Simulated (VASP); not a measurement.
# TiAu (P-6m2) in VASP: notebook

The runs below take TiAu through single point, relaxation of cell and atoms, with r2SCAN+D4, BLYP+D3(BJ), PBEsol+D3(BJ).

Program: VASP 6.6.1. These are calculated values, not measurements. Logs are shortened: lines on timing, memory, paths and dates and some standing lists are left out, and cuts for length are marked.

## (1) The cell of the first run

The structure is hexagonal, space group P-6m2 (No. 187). The conventional cell has a = 3.002 Å, b = 3.002 Å, c = 4.396 Å, α = 90.00°, β = 90.00°, γ = 120.00°. Ti (site symmetry -6m2) has 6 Au at 2.80 Å and 6 Ti at 3.00 Å within 3.7 Å. Au (site symmetry -6m2) has 6 Ti at 2.80 Å and 6 Au at 3.00 Å within 3.7 Å.

## (2) Single point, r2SCAN+D4

File POSCAR:

```
TiAu
1.0
    3.0015987072      0.0000000000      0.0000000000
   -1.5007993536      2.5994607324      0.0000000000
    0.0000000000      0.0000000000      4.3956073411
Ti Au
1 1
Direct
    0.0000000000      0.0000000000      0.0000000000
    0.3333333333      0.6666666667      0.5000000000
```

File INCAR.step1:

```
PREC     = Accurate       # precision mode
ENCUT    = 520            # plane-wave cutoff, eV
ISMEAR   = 1              # smearing method
SIGMA    = 0.1            # smearing width, eV
LREAL    = False          # projectors in reciprocal space
LASPH    = True           # aspherical terms in the spheres
NELM     = 60             # most SCF steps
NBANDS   = 18             # bands
GGA      = PE             # functional
ALGO     = Normal         # electronic algorithm
EDIFF    = 1E-4           # SCF threshold, eV
LWAVE    = True           # write WAVECAR
LCHARG   = False          # write CHGCAR
```

File INCAR.step2:

```
PREC     = Accurate       # precision mode
ENCUT    = 520            # plane-wave cutoff, eV
EDIFF    = 1E-7           # SCF threshold, eV
ISMEAR   = 1              # smearing method
SIGMA    = 0.1            # smearing width, eV
LREAL    = False          # projectors in reciprocal space
LASPH    = True           # aspherical terms in the spheres
NELM     = 60             # most SCF steps
ALGO     = Normal         # electronic algorithm
ISIF     = 2              # what is computed and relaxed
LWAVE    = False          # write WAVECAR
LCHARG   = False          # write CHGCAR
METAGGA  = R2SCAN         # meta-GGA
LMIXTAU  = True         
IVDW     = 13             # dispersion correction
VDW_S6   = 1.0          
VDW_S8   = 0.6018749    
VDW_A1   = 0.51559235   
VDW_A2   = 5.77342911   
NBANDS   = 18             # bands
ISTART   = 1
```

File KPOINTS:

```
regular mesh
0
Gamma
  13 13 7
```

Potentials or basis: VASP PAW PBE potentials, release 64 (Ti_sv, Au).

Command:

```
> cat potpaw_PBE.64/Ti_sv/POTCAR potpaw_PBE.64/Au/POTCAR > POTCAR
> cp INCAR.step1 INCAR
> mpirun -np 1 vasp_std > vasp.out
> cp INCAR.step2 INCAR
> mpirun -np 1 vasp_std > vasp.out
```

OUTCAR:

```text
PREC = Accurate
   ENCUT = 520
   EDIFF = 1E-7
   ISMEAR = 1
   LREAL = False
   LASPH = True
   NELM = 60
   ISIF = 2
   METAGGA = R2SCAN
   IVDW = 13
   ISTART = 1

 ion  position               nearest neighbor table
   1  0.000  0.000  0.000-   2 2.80   2 2.80   2 2.80   2 2.80   2 2.80   2 2.80
   2  0.333  0.667  0.500-   1 2.80   1 2.80   1 2.80   1 2.80   1 2.80   1 2.80

  LATTYP: Found a hexagonal cell.
 ALAT       =     3.0015987072
 C/A-ratio  =     1.4644220530

  Lattice vectors:

 A1 = (   3.0015987072,   0.0000000000,   0.0000000000)
 A2 = (  -1.5007993536,   2.5994607324,   0.0000000000)
 A3 = (   0.0000000000,   0.0000000000,   4.3956073411)

Analysis of symmetry for initial positions (statically):
=====================================================================
 Subroutine PRICEL returns:
 Original cell was already a primitive cell.

 Routine SETGRP: Setting up the symmetry group for a
 hexagonal supercell.

 Subroutine GETGRP returns: Found 12 space group operations
 (whereof 12 operations were pure point group operations)
 out of a pool of 24 trial point group operations.

The static configuration has the point symmetry D_3h.

Analysis of symmetry for dynamics (positions and initial velocities):
=====================================================================
 Subroutine PRICEL returns:
 Original cell was already a primitive cell.

 Routine SETGRP: Setting up the symmetry group for a
 hexagonal supercell.

 Subroutine GETGRP returns: Found 12 space group operations
 (whereof 12 operations were pure point group operations)
 out of a pool of 24 trial point group operations.

The dynamic configuration has the point symmetry D_3h.

 Subroutine INISYM returns: Found 12 space group operations
 (whereof 12 operations are pure point group operations),
 and found     1 'primitive' translations

----------------------------------------------------------------------------------------

                                     Primitive cell

  volume of cell :      34.2969

  direct lattice vectors                    reciprocal lattice vectors
     3.001598707  0.000000000  0.000000000     0.333155794  0.192347587  0.000000000
    -1.500799354  2.599460732  0.000000000     0.000000000  0.384695174  0.000000000
     0.000000000  0.000000000  4.395607341     0.000000000  0.000000000  0.227499848

  length of vectors
     3.001598707  3.001598707  4.395607341     0.384695174  0.384695174  0.227499848

  position of ions in fractional coordinates (direct lattice)
     0.000000000  0.000000000  0.000000000
     0.333333333  0.666666667  0.500000000

  ion indices of the primitive-cell ions
   primitive index   ion index
                 1           1
                 2           2

----------------------------------------------------------------------------------------

 KPOINTS: regular mesh

Automatic generation of k-mesh.
 Grid dimensions read from file:
 generate k-points for:   13   13    7

 Generating k-lattice:

  Cartesian coordinates                     Fractional coordinates (reciprocal lattice)
     0.025627369  0.014795968  0.000000000     0.076923077 -0.000000000  0.000000000
     0.000000000  0.029591936  0.000000000     0.000000000  0.076923077  0.000000000
     0.000000000  0.000000000  0.032499978     0.000000000  0.000000000  0.142857143

  Length of vectors
     0.029591936  0.029591936  0.032499978

  Shift w.r.t. Gamma in fractional coordinates (k-lattice)
     0.000000000  0.000000000  0.000000000

 Subroutine IBZKPT returns following result:
 ===========================================

 Found     84 irreducible k-points:

 Following reciprocal coordinates:
            Coordinates               Weight
  0.000000  0.000000  0.000000      1.000000
  0.076923  0.000000  0.000000      6.000000
  0.153846  0.000000  0.000000      6.000000
  0.230769  0.000000  0.000000      6.000000
  0.307692  0.000000  0.000000      6.000000
  0.384615 -0.000000  0.000000      6.000000
[... 16 lines left out ...]
  0.076923  0.000000  0.142857     12.000000
  0.153846  0.000000  0.142857     12.000000
 [... further k-points ...]
   k-points           NKPTS =     84   k-points in BZ     NKDIM =     84   number of bands    NBANDS=     18
   number of dos      NEDOS =    301   number of ions     NIONS =      2
   total plane-waves  NPLWV =  20736
   dimension x,y,z NGX =    24 NGY =   24 NGZ =   36
   dimension x,y,z NGXF=    48 NGYF=   48 NGZF=   72
   ions per type =               1   1
   NGX,Y,Z   is equivalent  to a cutoff of  13.29, 13.29, 13.62 a.u.
   NGXF,Y,Z  is equivalent  to a cutoff of  26.59, 26.59, 27.23 a.u.
 SYSTEM =  unknown system
   PREC   = accura    normal or accurate (medium, high low for compatibility)
   ISTART =      1    job   : 0-new  1-cont  2-samecut
   ICHARG =      0    charge: 1-file 2-atom 10-const
   ISPIN  =      1    spin polarized calculation?
   LNONCOLLINEAR =      F non collinear calculations
   LSORBIT =      F    spin-orbit coupling
   LASPH  =      T    aspherical Exc in radial PAW
   ENCUT  =  520.0 eV  38.22 Ry    6.18 a.u.   5.58  5.58  8.17*2*pi/ulx,y,z
   NELM   =     60;   NELMIN=  2; NELMDL=  0     # of ELM steps
   EDIFF  = 0.1E-06   stopping-criterion for ELM
   LREAL  =      F    real-space projection
   EDIFFG = 0.1E-05   stopping-criterion for IOM
   NSW    =      0    number of steps for IOM
   IBRION =     -1    ionic relax: 0-MD 1-quasi-New 2-CG
   NFREE  =      0    steps in history (QN), initial steepest desc. (CG)
   ISIF   =      2    stress and relaxation
   ISYM   =      2    0-nonsym 1-usesym 2-fastsym
   POTIM  = 0.5000    time-step for ionic-motion
   TEBEG  =    0.0;   TEEND  =   0.0 temperature during run
   PSTRESS=    0.0 pullay stress
   NELECT =      23.0000    total number of electrons
   NUPDOWN=      -1.0000    fix difference up-down
   EMIN   =  10.00;   EMAX   =-10.00  energy-range for DOS
   EFERMI =   0.00;   METHOD = LEGACY
   ISMEAR =     1;   SIGMA  =   0.10  broadening in eV -4-tet -1-fermi 0-gaus
   EFERMI_NEDOS =   21; number of points for ismear=-14 and -15
   IALGO  =     38    algorithm
   IMIX   =      4    mixing-type and parameters
     AMIX     =   0.40;   BMIX     =  1.00
     AMIX_MAG =   1.60;   BMIX_MAG =  1.00
  volume/ion in A,a.u.               =      17.15       115.72
  Fermi-wavevector in a.u.,A,eV,Ry     =   1.432955  2.707892 27.937655  2.053360
  Thomas-Fermi vector in A             =   2.552526
   LORBIT       =      0    0 simple, 1 ext, 2 COOP (PROOUT), +10 PAW based schemes
   METAGGA = R2SCAN    functional components
   LHFCALC =     F    Hartree Fock is set to
   AEXX    =    0.0000 exact exchange contribution
   IVDW    =    13    specifies the selected vdW correction
   LEPSILON=     F    determine dielectric tensor
   LRPA    =     F    only Hartree local field effects (RPA)
 non-spin polarized calculation
 Methfessel and Paxton  Order N= 1 SIGMA  =   0.10
  energy-cutoff  :      520.00
  volume of cell :       34.30
 maximum number of plane-waves:       958
 NGX is ok and might be reduce to    24
   NGX = 11   NGY = 11   NGZ = 17

 number of electron      23.0000003 magnetization

 Free energy of the ion-electron system (eV)
  ---------------------------------------------------
  ext. energy  EPLUGINS =         0.00000000
  ---------------------------------------------------
  free energy    TOTEN  =       -63.83890078 eV

  energy without entropy =      -63.83964672  energy(sigma->0) =      -63.83914943

 E-fermi :   9.2173     XC(G=0): -13.0759

 val. band max:        9.2099027238   @ k =   0.3077   0.1538   0.2857
 cond. band min:       9.2221482458   @ k =   0.3077   0.2308   0.4286
 fundamental gap:      0.0122455220
 Fermi energy:         9.2172926778

 k-point     1 :       0.0000    0.0000    0.0000
  band No.  band energies     occupation
      1     -50.2903      2.00000
      2     -25.6201      2.00000
      3     -25.2238      2.00000
      4     -25.2237      2.00000
      5       0.0639      2.00000
      6       2.6096      2.00000
[... 10 lines left out ...]
     17      16.6498      0.00000
     18      23.5551      0.00000

 k-point     2 :       0.0769    0.0000    0.0000
  band No.  band energies     occupation
      1     -50.2870      2.00000
      2     -25.6171      2.00000
      3     -25.2468      2.00000
      4     -25.2290      2.00000
      5       0.2418      2.00000
      6       2.6852      2.00000
[... 10 lines left out ...]
     17      16.6401      0.00000
     18      23.4726      0.00000

 k-point     3 :       0.1538    0.0000    0.0000
  band No.  band energies     occupation
      1     -50.2778      2.00000
      2     -25.6087      2.00000
      3     -25.3105      2.00000
      4     -25.2434      2.00000
      5       0.7511      2.00000
      6       2.8773      2.00000
[... 10 lines left out ...]
     17      16.6138      0.00000
     18      21.8672      0.00000

 k-point     4 :       0.2308    0.0000    0.0000
  band No.  band energies     occupation
      1     -50.2649      2.00000
      2     -25.5968      2.00000
      3     -25.3994      2.00000
      4     -25.2636      2.00000
      5       1.4857      2.00000
      6       3.0477      2.00000
[... 10 lines left out ...]
     17      16.5866      0.00000
     18      19.3355      0.00000

 k-point     5 :       0.3077    0.0000    0.0000
  band No.  band energies     occupation
      1     -50.2511      2.00000
      2     -25.5842      2.00000
      3     -25.4927      2.00000
      4     -25.2850      2.00000
      5       2.1102      2.00000
      6       3.1433      2.00000
[... 10 lines left out ...]
     17      16.4664      0.00000
     18      16.9931      0.00000

 k-point     6 :       0.3846   -0.0000    0.0000
  band No.  band energies     occupation
      1     -50.2397      2.00000
      2     -25.5736      2.00000
      3     -25.5692      2.00000
      4     -25.3027      2.00000
      5       2.2516      2.00000
      6       3.2316      2.00000
[... 307 lines left out ...]
 k-point    21 :       0.3077    0.3077    0.0000
  band No.  band energies     occupation
      1     -50.2257      2.00000
      2     -25.5607      2.00000
      3     -25.5248      2.00000
      4     -25.4646      2.00000
      5       3.1827      2.00000
      6       3.5280      2.00000
[... 10 lines left out ...]
     17      14.3607      0.00000
     18      19.4182      0.00000

 k-point    22 :       0.0000    0.0000    0.1429
  band No.  band energies     occupation
      1     -50.2901      2.00000
      2     -25.6231      2.00000
      3     -25.2238      2.00000
      4     -25.2238      2.00000
      5       0.2271      2.00000
      6       2.6936      2.00000
[... 10 lines left out ...]
     17      17.6332      0.00000
     18      23.3468      0.00000

 k-point    23 :       0.0769    0.0000    0.1429
  band No.  band energies     occupation
      1     -50.2868      2.00000
      2     -25.6199      2.00000
      3     -25.2468      2.00000
      4     -25.2290      2.00000
      5       0.4031      2.00000
      6       2.7669      2.00000
[... 10 lines left out ...]
     17      17.6556      0.00000
     18      23.3298      0.00000

 k-point    24 :       0.1538    0.0000    0.1429
  band No.  band energies     occupation
      1     -50.2777      2.00000
      2     -25.6110      2.00000
      3     -25.3103      2.00000
      4     -25.2435      2.00000
      5       0.9044      2.00000
      6       2.9520      2.00000
[... 10 lines left out ...]
     17      17.7325      0.00000
     18      21.9608      0.00000

 [... further k-points ...]

------------------------ aborting loop because EDIFF is reached ----------------------------------------

  DFT-D4 for vdW energy calculation

  Edisp (eV):   -0.28327

  FORCE on cell =-STRESS in cart. coord.  units (eV):
  Direction    XX          YY          ZZ          XY          YZ          ZX
  --------------------------------------------------------------------------------------
  -------------------------------------------------------------------------------------
  Total       0.08413     0.08413     0.05051    -0.00000     0.00000     0.00000
  in kB       3.93027     3.93027     2.35962    -0.00000     0.00000     0.00000
  external pressure =        3.41 kB  Pullay stress =        0.00 kB

 VOLUME and BASIS-vectors are now :
 -----------------------------------------------------------------------------
  energy-cutoff  :      520.00
  volume of cell :       34.30
      direct lattice vectors                 reciprocal lattice vectors
     3.001598707  0.000000000  0.000000000     0.333155794  0.192347587  0.000000000
    -1.500799354  2.599460732  0.000000000     0.000000000  0.384695174  0.000000000
     0.000000000  0.000000000  4.395607341     0.000000000  0.000000000  0.227499848

 POSITION                                       TOTAL-FORCE (eV/Angst)
 -----------------------------------------------------------------------------------
      0.00000      0.00000      0.00000        -0.000000      0.000000      0.000000
     -0.00000      1.73297      2.19780         0.000000     -0.000000      0.000000
 -----------------------------------------------------------------------------------
    total drift:                                0.000000     -0.000000     -0.000000

  FREE ENERGIE OF THE ION-ELECTRON SYSTEM (eV)
  ---------------------------------------------------
  free  energy   TOTEN  =       -64.1221726771 eV

  energy  without entropy=      -64.1229186223  energy(sigma->0) =      -64.12242133
```

Wall time 1.7 min (1 thread of Intel Xeon 6975P-C (Granite Rapids), shared host); peak memory 0.2 GiB.

What came out:

```yaml
Free_energy: -64.1222 eV
Pressure: 0.3 GPa
Band_gap_on_the_k_mesh: zero (an odd number of electrons rules out a gap without spin polarisation)
Dispersion_energy_per_atom: -0.142 eV
```

Stress tensor (GPa, compression positive):
```
0.39 0.00 0.00
0.00 0.39 0.00
0.00 0.00 0.24
```

Caveat: the PAW data sets were made with another functional, which shifts forces and pressure a little; spin-orbit coupling is left out, which moves the levels of the heavy elements.

## (3) Relaxation of cell and atoms, BLYP+D3(BJ)

This run uses another cell than the first one, of 17.59 Å³/atom.

File INCAR:

```
SYSTEM = TiAu
PREC = Accurate
ENCUT = 600
EDIFF = 1E-6
ISMEAR = 1
SIGMA = 0.1
LREAL = .FALSE.
LASPH = .TRUE.
NELM = 60
ALGO = Normal
ISIF = 3
LWAVE = .FALSE.
LCHARG = .FALSE.
GGA = B5
ALDAX = 1.0
AGGAX = 1.0
AGGAC = 1.0
ALDAC = 0.0
IVDW = 12
VDW_S6 = 1.0
VDW_S8 = 2.6996
VDW_A1 = 0.4298
VDW_A2 = 4.2359
IBRION = 2
NSW = 80
EDIFFG = -0.02
```

File KPOINTS:

```
regular mesh
0
G
  13 13 7
  0 0 0
```

File POSCAR:

```
TiAu
1.0
    2.9864760000      0.0000000000      0.0000000000
   -1.4932380000      2.5863640000      0.0000000000
    0.0000000000      0.0000000000      4.5540180000
Ti Au
1 1
Direct
    0.0000000000      0.0000000000      0.0000000000
    0.3333333333      0.6666666667      0.5000000000
```

Potentials or basis: VASP PAW PBE potentials, release 64 (Ti_sv, Au).

Command:

```
> cat potpaw_PBE.64/Ti_sv/POTCAR potpaw_PBE.64/Au/POTCAR > POTCAR
> mpirun -np 1 vasp_std > vasp.out
```

Run time: 2.4 min. Hardware: 1 thread of Intel Xeon 6975P-C (Granite Rapids), shared host; peak memory 0.22 GiB.

Results (log left out):

```yaml
Free_energy: -12.4566 eV
Relaxed_volume: 16.54 Å³/atom
Relaxed_cell: a = 2.923 Å, b = 2.923 Å, c = 4.469 Å, α = 90.00°, β = 90.00°, γ = 120.00°
Space_group_after_relaxing_to_0.1_Å: P-6m2 (No. 187)
Energy_gained_by_relaxing: 26.6 meV/atom
Ionic_steps: 6
Pressure_after_relaxing: 0.1 GPa
Band_gap_on_the_k_mesh: zero (an odd number of electrons rules out a gap without spin polarisation)
Dispersion_energy_per_atom: -1.533 eV
```

Stress tensor (GPa, compression positive):
```
 0.11  0.00  0.00
 0.00  0.11  0.00
 0.00  0.00 -0.05
```

Step by step:
```csv
step,energy change (eV),largest force (eV/Å),pressure (GPa),volume (Å³)
1,0.0000,0.0000,-7.76,35.18
2,0.0234,0.0000,11.84,31.01
3,-0.0530,0.0000,-0.19,33.18
4,-0.0530,0.0000,-0.01,33.15
5,-0.0531,0.0000,-0.08,33.13
6,-0.0531,0.0000,0.06,33.07
```

Final structure:
```xyz
2
Lattice="2.9232 0.0000 0.0000 -1.4616 2.5316 0.0000 0.0000 0.0000 4.4691" Properties=species:S:1:pos:R:3 pbc="T T T"
Ti    2.9232    0.0000    0.0000
Au    0.0000    1.6877    2.2345
```

Levels at points of the mesh, in eV from the Fermi level:
| k point | band 9 | band 10 | band 11 | band 12 | band 13 | band 14 | band 15 |
| --- | --- | --- | --- | --- | --- | --- | --- |
| (0.00, 0.00, 0.00) | -4.00 | -4.00 | -1.00 | 0.25 | 0.79 | 0.79 | 2.26 |

Caveat: the dispersion term is far too large for a dense solid, which distorts pressure and volume; the PAW data sets were made with another functional, which shifts forces and pressure a little; spin-orbit coupling is left out, which moves the levels of the heavy elements.

(Continued in part 2 of 2.)

The gap in the log of VASP goes by the Fermi energy; the results here count the filled bands.